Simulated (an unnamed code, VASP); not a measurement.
# Si53GeC54 (Ge_Si) in two plane-wave programs, part 2 of 2

One calculation is typed for both programs; each brings its own data sets. How far apart do they land? Of the first pair: The structure shown is the start of the unnamed-code relaxation below; VASP solves that cell, so the two are compared at the walk's first step.

VASP 6.6.1 and the unnamed code.

So far: Starting point; the unnamed code: relaxation, r2SCAN.

**3. VASP: single point, r2SCAN, start cell, pair 1**

Level of this step: r2SCAN, spin-polarised from a ferromagnetic start; plane waves and PAW (Si, C, Ge_d) (VASP).

The same cell, functional and mesh now go to VASP, with its own data sets.

Lines of VASP's logs that name or quote its potential files are left out.

File INCAR:

```
SYSTEM = Si53GeC54
PREC = Accurate
ENCUT = 580
EDIFF = 1E-06
NELM = 200
ISMEAR = 0
SIGMA = 0.01
LREAL = Auto
ALGO = Normal
METAGGA = R2SCAN
LASPH = .TRUE.
NELECT = 441
NBANDS = 296
ISPIN = 2
MAGMOM = 0 0 0 0 0 0 0 0 0 0 0 0 0 0 0 0 0 0 0 0 0 0 0 0 0 0 0 0 0 0 0 0 0 0 0 0 0 0 0 0 0 0 0 0 0 0 0 0 0 0 0 0 0 0.01 0.01 0.01 0.01 0.01 0.01 0.01 0.01 0.01 0.01 0.01 0.01 0.01 0.01 0.01 0.01 0.01 0.01 0.01 0.01 0.01 0.01 0.01 0.01 0.01 0.01 0.01 0.01 0.01 0.01 0.01 0.01 0.02 0.01 0.02 0.01 0.01 0.01 0.01 0.01 0.01 0.01 0.01 0.01 0.01 0.01 0.01 0.01 0.01 0.02 0.01 0.01 0.01 0.01 0
LORBIT = 11
LWAVE = .FALSE.
LCHARG = .FALSE.
ISIF = 2
ISYM = 0
NUPDOWN = 1
GGA_COMPAT = .FALSE.
LMIXTAU = .TRUE.
NCORE = 2
```

File POSCAR:

```
Si53GeC54
1.0
    9.2359949282      0.0000000000      0.0000000000
   -4.6179974641      7.9986062370      0.0000000000
    0.0000000000      0.0000000000     15.1078644027
Si C Ge
53 54 1
Direct
    0.1067616775      0.2237054741      0.8321793647
    0.2264323410      0.1119283752      0.3306691712
[... 2 atom lines left out ...]
    0.0006828842      0.9953848209      0.4984417254
[... 2 atom lines left out ...]
    0.2182310431      0.4399681514      0.3309388982
    0.2205797603      0.4447883662      0.6633882019
[... 1 atom line left out ...]
    0.0061798307      0.3363557250      0.5002189455
[... 5 atom lines left out ...]
    0.0016632837      0.6727119501      0.4998586695
[... 8 atom lines left out ...]
    0.5602354448      0.4444694356      0.3346620585
    0.5530505577      0.4474400782      0.6649359388
[... 1 atom line left out ...]
    0.3382820637      0.3325065544      0.4995970177
[... 2 atom lines left out ...]
    0.5524735707      0.7755753710      0.3358362152
    0.5615408862      0.7793537793      0.6669026628
[... 1 atom line left out ...]
    0.3280538804      0.6627084573      0.4981443306
[... 2 atom lines left out ...]
    0.8846621656      0.1058879478      0.3314585614
    0.8891467732      0.1126882576      0.6696870405
[... 1 atom line left out ...]
    0.6656172071      0.0024974351      0.4970334522
[... 2 atom lines left out ...]
    0.8871274098      0.4405838837      0.3355863453
    0.8883846456      0.4470043773      0.6636856628
[... 1 atom line left out ...]
    0.6704419547      0.3388749139      0.4983194712
[... 2 atom lines left out ...]
    0.8939963114      0.7791980022      0.3347632640
    0.8904902998      0.7804570965      0.6694868798
[... 3 atom lines left out ...]
    0.9976413714      0.9948184723      0.3725210824
[... 2 atom lines left out ...]
    0.2254501494      0.1083102449      0.5406636426
[... 5 atom lines left out ...]
    0.2270485796      0.4472370428      0.5436189908
[... 2 atom lines left out ...]
    0.0015962569      0.6623052621      0.3749050064
    0.1104396381      0.8861652630      0.7050478291
[... 1 atom line left out ...]
    0.2239167478      0.7808895469      0.5443975919
[... 3 atom lines left out ...]
    0.4422033898      0.2193583417      0.7050968103
[... 1 atom line left out ...]
    0.5550615258      0.1158745627      0.5403028371
[... 2 atom lines left out ...]
    0.3290962726      0.3274532990      0.3751624882
    0.4450294848      0.5567920045      0.7047526187
    0.5564740824      0.4501985588      0.2075078857
    0.5582975514      0.4467688362      0.5386119959
[... 2 atom lines left out ...]
    0.3281227510      0.6614737422      0.3752836833
    0.4504343364      0.8916248392      0.7089300456
    0.5605223409      0.7784279930      0.2096647094
    0.5503904793      0.7722216617      0.5411151293
[... 2 atom lines left out ...]
    0.6700201869      0.9972563970      0.3750726674
[... 2 atom lines left out ...]
    0.8884509245      0.1055492638      0.5410482767
[... 2 atom lines left out ...]
    0.6631975795      0.3297088170      0.3768659056
    0.7801612141      0.5615955914      0.7087553022
[... 1 atom line left out ...]
    0.8915780239      0.4445468241      0.5444180449
[... 2 atom lines left out ...]
    0.6608784794      0.6617407887      0.3745051484
    0.7726863379      0.8860208629      0.7060866259
    0.8938779876      0.7783448535      0.2096052702
    0.8926493779      0.7760344510      0.5429713811
[... 1 atom line left out ...]
    0.6649470260      0.6641492083      0.4967063378
```

File KPOINTS:

```
Points of the shifted mesh
1
Reciprocal
 0.2500000000  0.2500000000  0.2500000000 1
```

The projector-augmented-wave data sets are Si, C and Ge_d (PBE family, release 64).

Run with:

```bash
$ mpirun -np 8 vasp_std
```

Numbers of over 12 decimals in the logs are rounded to 6 here.

Log:

```text
[banner, memory and clock lines left out]
running    8 mpi-ranks, on    1 nodes
[...]
|                                                                             |
|               ----> ADVICE to this user running VASP <----                  |
|                                                                             |
|     You enforced a specific xc type in the INCAR file but a different       |
|     [... a line on the potential file left out ...]
|     I HOPE YOU KNOW WHAT YOU ARE DOING!                                     |
|                                                                             |

 LDA part: xc-table for (None), standard interpolation
 POSCAR, INCAR and KPOINTS ok, starting setup
[...]
entering main loop
       N       E                     dE             d eps       ncg     rms          rms(c)
DAV:   1     0.233517951799E+04    0.23352E+04   -0.20498E+05  1184   0.167E+03
DAV:   2    -0.798492424035E+03   -0.31337E+04   -0.28342E+04  1336   0.346E+02
DAV:   3    -0.119609602625E+04   -0.39760E+03   -0.38692E+03  1392   0.132E+02
DAV:   4    -0.121505204527E+04   -0.18956E+02   -0.18772E+02  1472   0.311E+01
DAV:   5    -0.121582205891E+04   -0.77001E+00   -0.76830E+00  1528   0.579E+00BRMIX: very serious problems
 the old and the new charge density differ
 old charge density:   442.00000 new  441.00000
    0.670E+01
DAV:   6    -0.111464027295E+04    0.10118E+03   -0.28430E+02  1360   0.239E+01    0.376E+01
DAV:   7    -0.105552128230E+04    0.59119E+02   -0.23292E+01  1600   0.945E+00    0.148E+01
DAV:   8    -0.110926963849E+04   -0.53748E+02   -0.13664E+01  1256   0.779E+00    0.105E+01
DAV:   9    -0.108093912646E+04    0.28331E+02   -0.40496E+00  1280   0.446E+00    0.482E+00
[...]
DAV:  23    -0.105610204201E+04   -0.92088E-05   -0.34483E-06  1048   0.440E-03    0.449E-03
DAV:  24    -0.105610204470E+04   -0.26930E-05   -0.73976E-07   704   0.240E-03    0.263E-03
DAV:  25    -0.105610204502E+04   -0.32078E-06   -0.43419E-07   688   0.167E-03
   1 F= -.10561020E+04 E0= -.10561020E+04  d E =-.113663E-10  mag=     1.0000
```

From OUTCAR (step 3):

```text
  FREE ENERGIE OF THE ION-ELECTRON SYSTEM (eV)
  ---------------------------------------------------
  free  energy   TOTEN  =     -1056.1020450246 eV

  energy  without entropy=    -1056.1020450246  energy(sigma->0) =    -1056.10204502

 magnetization (x)
# of ion       s       p       d       tot
------------------------------------------
    1       -0.000  -0.000   0.000  -0.000
    2       -0.000   0.001   0.000   0.000
    3       -0.001  -0.000   0.000  -0.001
    4       -0.000   0.001   0.000   0.000
    5       -0.001   0.001   0.000  -0.000
    6       -0.000   0.000   0.000  -0.000
    7       -0.000  -0.000   0.000  -0.000
    8       -0.001  -0.000   0.000  -0.001
    9       -0.000  -0.000   0.000  -0.001
   10       -0.000   0.000   0.000  -0.000
   11       -0.001   0.001   0.000   0.000
   12       -0.000   0.000   0.000  -0.000
   13       -0.000  -0.000   0.000  -0.000
[...]
--------------------------------------------------
tot          0.007   0.601   0.005   0.614
```

The cell is charged against a uniform background.

The run ends at a pressure of -0.85 GPa, with forces up to 2.7 eV/Å.

**4. Side by side**

Known differences besides the potentials themselves: VASP starts from the moments at which the unnamed code ended; VASP keeps PBE cores, the unnamed code makes them for the functional; fixed occupations in the unnamed code, narrow Gaussian smearing in VASP; the cutoff is 500 eV in the unnamed code and 580 eV in VASP (PREC = Accurate, projectors in real space). Total energies have different zeros and are not compared.

Forces on 8 of the 108 atoms, those with the largest forces and the largest differences (eV/Å; atoms numbered as in POSCAR):

```csv
atom,"unnamed code x, y, z","VASP x, y, z"
Si33,"-1.990, -0.503, -0.998","-1.975, -0.502, -0.993"
Si34,"0.231, -1.845, 1.940","0.232, -1.832, 1.924"
Si48,"-1.745, 1.255, 0.022","-1.737, 1.248, 0.024"
C82,"0.114, -1.927, 1.315","0.113, -1.965, 1.325"
C84,"-1.841, 0.245, 0.934","-1.833, 0.243, 0.928"
C88,"-1.036, 1.725, 0.117","-1.067, 1.741, 0.133"
C103,"1.060, 0.806, -2.210","1.057, 0.802, -2.247"
C104,"1.433, 1.206, 1.280","1.428, 1.201, 1.274"
```

The forces differ by 5.9 meV/Å r.m.s., which is 0.7 % of the r.m.s. force of 0.836 eV/Å (both taken over all components). Moments aren't recorded for both runs of this pair, so they may hold unlike magnetic states. The cell carries a charge of +1 e against a uniform background, so its pressure also hangs on how the neutralising background is counted, and in a defect's cell a gap may be the spacing between its levels.

**5. The unnamed code: relaxation, r2SCAN**

This run makes the geometry at which the two programs are then compared.

The structure compared here is the end of the unnamed-code relaxation.

This is the run of step 2 again, met here at its other cell.

**6. VASP: single point, r2SCAN, relaxed atoms in a fixed cell, pair 2**

The same cell, functional and mesh now go to VASP, with its own data sets.

INCAR is that of step 3.

File POSCAR:

```
Si53GeC54
1.0
    9.2359949308     -0.0000000029      0.0000000000
   -4.6179974629      7.9986062407      0.0000000000
    0.0000000000      0.0000000000     15.1078644000
Si C Ge
53 54 1
Direct
    0.1121673531      0.2212083097      0.8331225485
    0.2214942129      0.1120341257      0.3329837348
[... 2 atom lines left out ...]
    0.0004178092      0.0015536786      0.4998221457
[... 2 atom lines left out ...]
    0.2214598331      0.4454227038      0.3330570945
    0.2223227951      0.4440669863      0.6665576685
[... 1 atom line left out ...]
    0.9990786676      0.3339058221      0.4997022886
[... 5 atom lines left out ...]
    0.0006029734      0.6676122035      0.4998556224
[... 8 atom lines left out ...]
    0.5542469744      0.4444607988      0.3320621012
    0.5549675786      0.4427945651      0.6674247532
[... 1 atom line left out ...]
    0.3314463281      0.3325418867      0.4998237023
[... 2 atom lines left out ...]
    0.5543411663      0.7791900454      0.3321657756
    0.5551997371      0.7778987465      0.6673464678
[... 1 atom line left out ...]
    0.3316172046      0.6674458202      0.4998956469
[... 2 atom lines left out ...]
    0.8880629494      0.1120563017      0.3330646858
    0.8890213632      0.1107717353      0.6665321805
[... 1 atom line left out ...]
    0.6655122173      0.0014007803      0.4999121018
[... 2 atom lines left out ...]
    0.8880527100      0.4454504169      0.3330770909
    0.8889722574      0.4441101118      0.6665507135
[... 1 atom line left out ...]
    0.6653610788      0.3323753878      0.4998813978
[... 2 atom lines left out ...]
    0.8890654382      0.7792823515      0.3320786645
    0.8903326363      0.7781159938      0.6673873998
[... 3 atom lines left out ...]
    0.9990651820      0.0010718305      0.3743595115
[... 2 atom lines left out ...]
    0.2215351019      0.1115345956      0.5417329509
[... 5 atom lines left out ...]
    0.2215046158      0.4450135653      0.5414832222
[... 2 atom lines left out ...]
    0.9990509289      0.6679064168      0.3743811597
    0.1120340688      0.8888025985      0.7087723334
[... 1 atom line left out ...]
    0.2216041277      0.7784397520      0.5417596948
[... 3 atom lines left out ...]
    0.4443510970      0.2211227487      0.7087399056
[... 1 atom line left out ...]
    0.5546303773      0.1114716281      0.5417403936
[... 2 atom lines left out ...]
    0.3324386955      0.3344597193      0.3743614432
    0.4446125622      0.5551030987      0.7081086317
    0.5550770555      0.4439783603      0.2073165359
    0.5505529763      0.4371729589      0.5430024659
[... 2 atom lines left out ...]
    0.3324804484      0.6678819871      0.3744034952
    0.4443936441      0.8887450133      0.7086687214
    0.5551238794      0.7780822642      0.2073796496
    0.5511607049      0.7818953256      0.5430192988
[... 2 atom lines left out ...]
    0.6656297933      0.0010262832      0.3744074518
[... 2 atom lines left out ...]
    0.8880476877      0.1115773961      0.5414885856
[... 2 atom lines left out ...]
    0.6655925480      0.3344736031      0.3743961269
    0.7779385642      0.5551950008      0.7080567868
[... 1 atom line left out ...]
    0.8879578012      0.4451077308      0.5414533143
[... 2 atom lines left out ...]
    0.6657216536      0.6677525899      0.3699479161
    0.7780518447      0.8885244321      0.7081125902
    0.8892362720      0.7781317562      0.2073122279
    0.8959120844      0.7825265342      0.5430110382
[... 1 atom line left out ...]
    0.6660424212      0.6668977959      0.4998696204
```

KPOINTS is that of step 3.

Run with:

```bash
$ mpirun -np 8 vasp_std
```

Log:

```text
[banner, memory and clock lines left out]
running    8 mpi-ranks, on    1 nodes
[...]
[... a notice as in an earlier step ...]

 LDA part: xc-table for (None), standard interpolation
 POSCAR, INCAR and KPOINTS ok, starting setup
[...]
entering main loop
       N       E                     dE             d eps       ncg     rms          rms(c)
DAV:   1     0.227010540981E+04    0.22701E+04   -0.20561E+05  1208   0.167E+03
DAV:   2    -0.812123509144E+03   -0.30822E+04   -0.27876E+04  1336   0.343E+02
DAV:   3    -0.119937663128E+04   -0.38725E+03   -0.37666E+03  1392   0.130E+02
DAV:   4    -0.121782547426E+04   -0.18449E+02   -0.18287E+02  1480   0.306E+01
DAV:   5    -0.121852102344E+04   -0.69555E+00   -0.69418E+00  1552   0.559E+00BRMIX: very serious problems
 the old and the new charge density differ
 old charge density:   442.00000 new  441.00000
    0.668E+01
DAV:   6    -0.111835218509E+04    0.10017E+03   -0.28344E+02  1376   0.240E+01    0.375E+01
DAV:   7    -0.105847904696E+04    0.59873E+02   -0.22216E+01  1560   0.922E+00    0.148E+01
DAV:   8    -0.111282582946E+04   -0.54347E+02   -0.14258E+01  1248   0.788E+00    0.105E+01
DAV:   9    -0.108450206707E+04    0.28324E+02   -0.40855E+00  1280   0.447E+00    0.480E+00
[...]
DAV:  21    -0.105964719139E+04   -0.20350E-04   -0.96135E-06  1304   0.711E-03    0.109E-02
DAV:  22    -0.105964719272E+04   -0.13312E-05   -0.19455E-06   864   0.302E-03    0.787E-03
DAV:  23    -0.105964719219E+04    0.53309E-06   -0.17951E-06   728   0.248E-03
   1 F= -.10596472E+04 E0= -.10596472E+04  d E =-.423627E-15  mag=     1.0000
```

OUTCAR, selected parts (step 6):

```text
  FREE ENERGIE OF THE ION-ELECTRON SYSTEM (eV)
  ---------------------------------------------------
  free  energy   TOTEN  =     -1059.6471921867 eV

  energy  without entropy=    -1059.6471921867  energy(sigma->0) =    -1059.64719219

 magnetization (x)
# of ion       s       p       d       tot
------------------------------------------
    1       -0.000   0.000   0.000  -0.000
    2       -0.000   0.000   0.000  -0.000
    3       -0.001   0.000   0.000  -0.000
    4       -0.001   0.000   0.000  -0.000
    5       -0.001   0.001   0.000  -0.000
    6       -0.000   0.000   0.000  -0.000
    7       -0.000   0.000   0.000  -0.000
    8       -0.000   0.000   0.000  -0.000
    9       -0.001   0.000   0.000  -0.000
   10       -0.001   0.000   0.000  -0.000
   11       -0.001   0.001   0.000   0.000
   12       -0.000   0.000   0.000   0.000
   13       -0.000   0.000   0.000  -0.000
[...]
--------------------------------------------------
tot          0.006   0.605   0.003   0.613
```

The run ends at a pressure of -1.61 GPa, with forces up to 0.042 eV/Å.

**7. Comparison**

Compared:

```csv
quantity,unnamed code,VASP,difference
"total moment, fixed by the input (μB)",1.00,1.00,0.00
```

The largest component of a force difference here is 37 meV/Å. The cell carries a charge of +1 e against a uniform background, so its pressure also hangs on how the neutralising background is counted, and in a defect's cell a gap may be the spacing between its levels.

**8. What came out**

```yaml
r_m_s_force_difference_single_point_r2scan_start_cell_pair_1: 0.71 % of the r.m.s. force
difference_in_total_moment_fixed_by_the_input_single_point_r2scan_relaxed_atoms_in_a_fixed_cell_pair_2: 0 μB
```

What this shows: The r.m.s. force difference is 0.71 % of the r.m.s. force (single point, r2SCAN, start cell, pair 1), within the 3 % picked in this series as the mark of a large difference. Such differences can come from data sets, numerical settings and the points named under the comparisons, not from the functional's error against experiment.

[Lines on the potential files, build, host, timing and source positions are cut from VASP's logs without a mark.]

[Logs are printed without paths, hosts, clocks, repeated set-up lines and the standing remarks that a program may print on its own settings, such as how far it seeks lower states.]

[Hosts, paths, dates, database ids (printed as entryN), source tags and the programs' standing remarks are cut or masked in the printed files.]

[VASP runs that did not converge can be left out without a line of their own.]
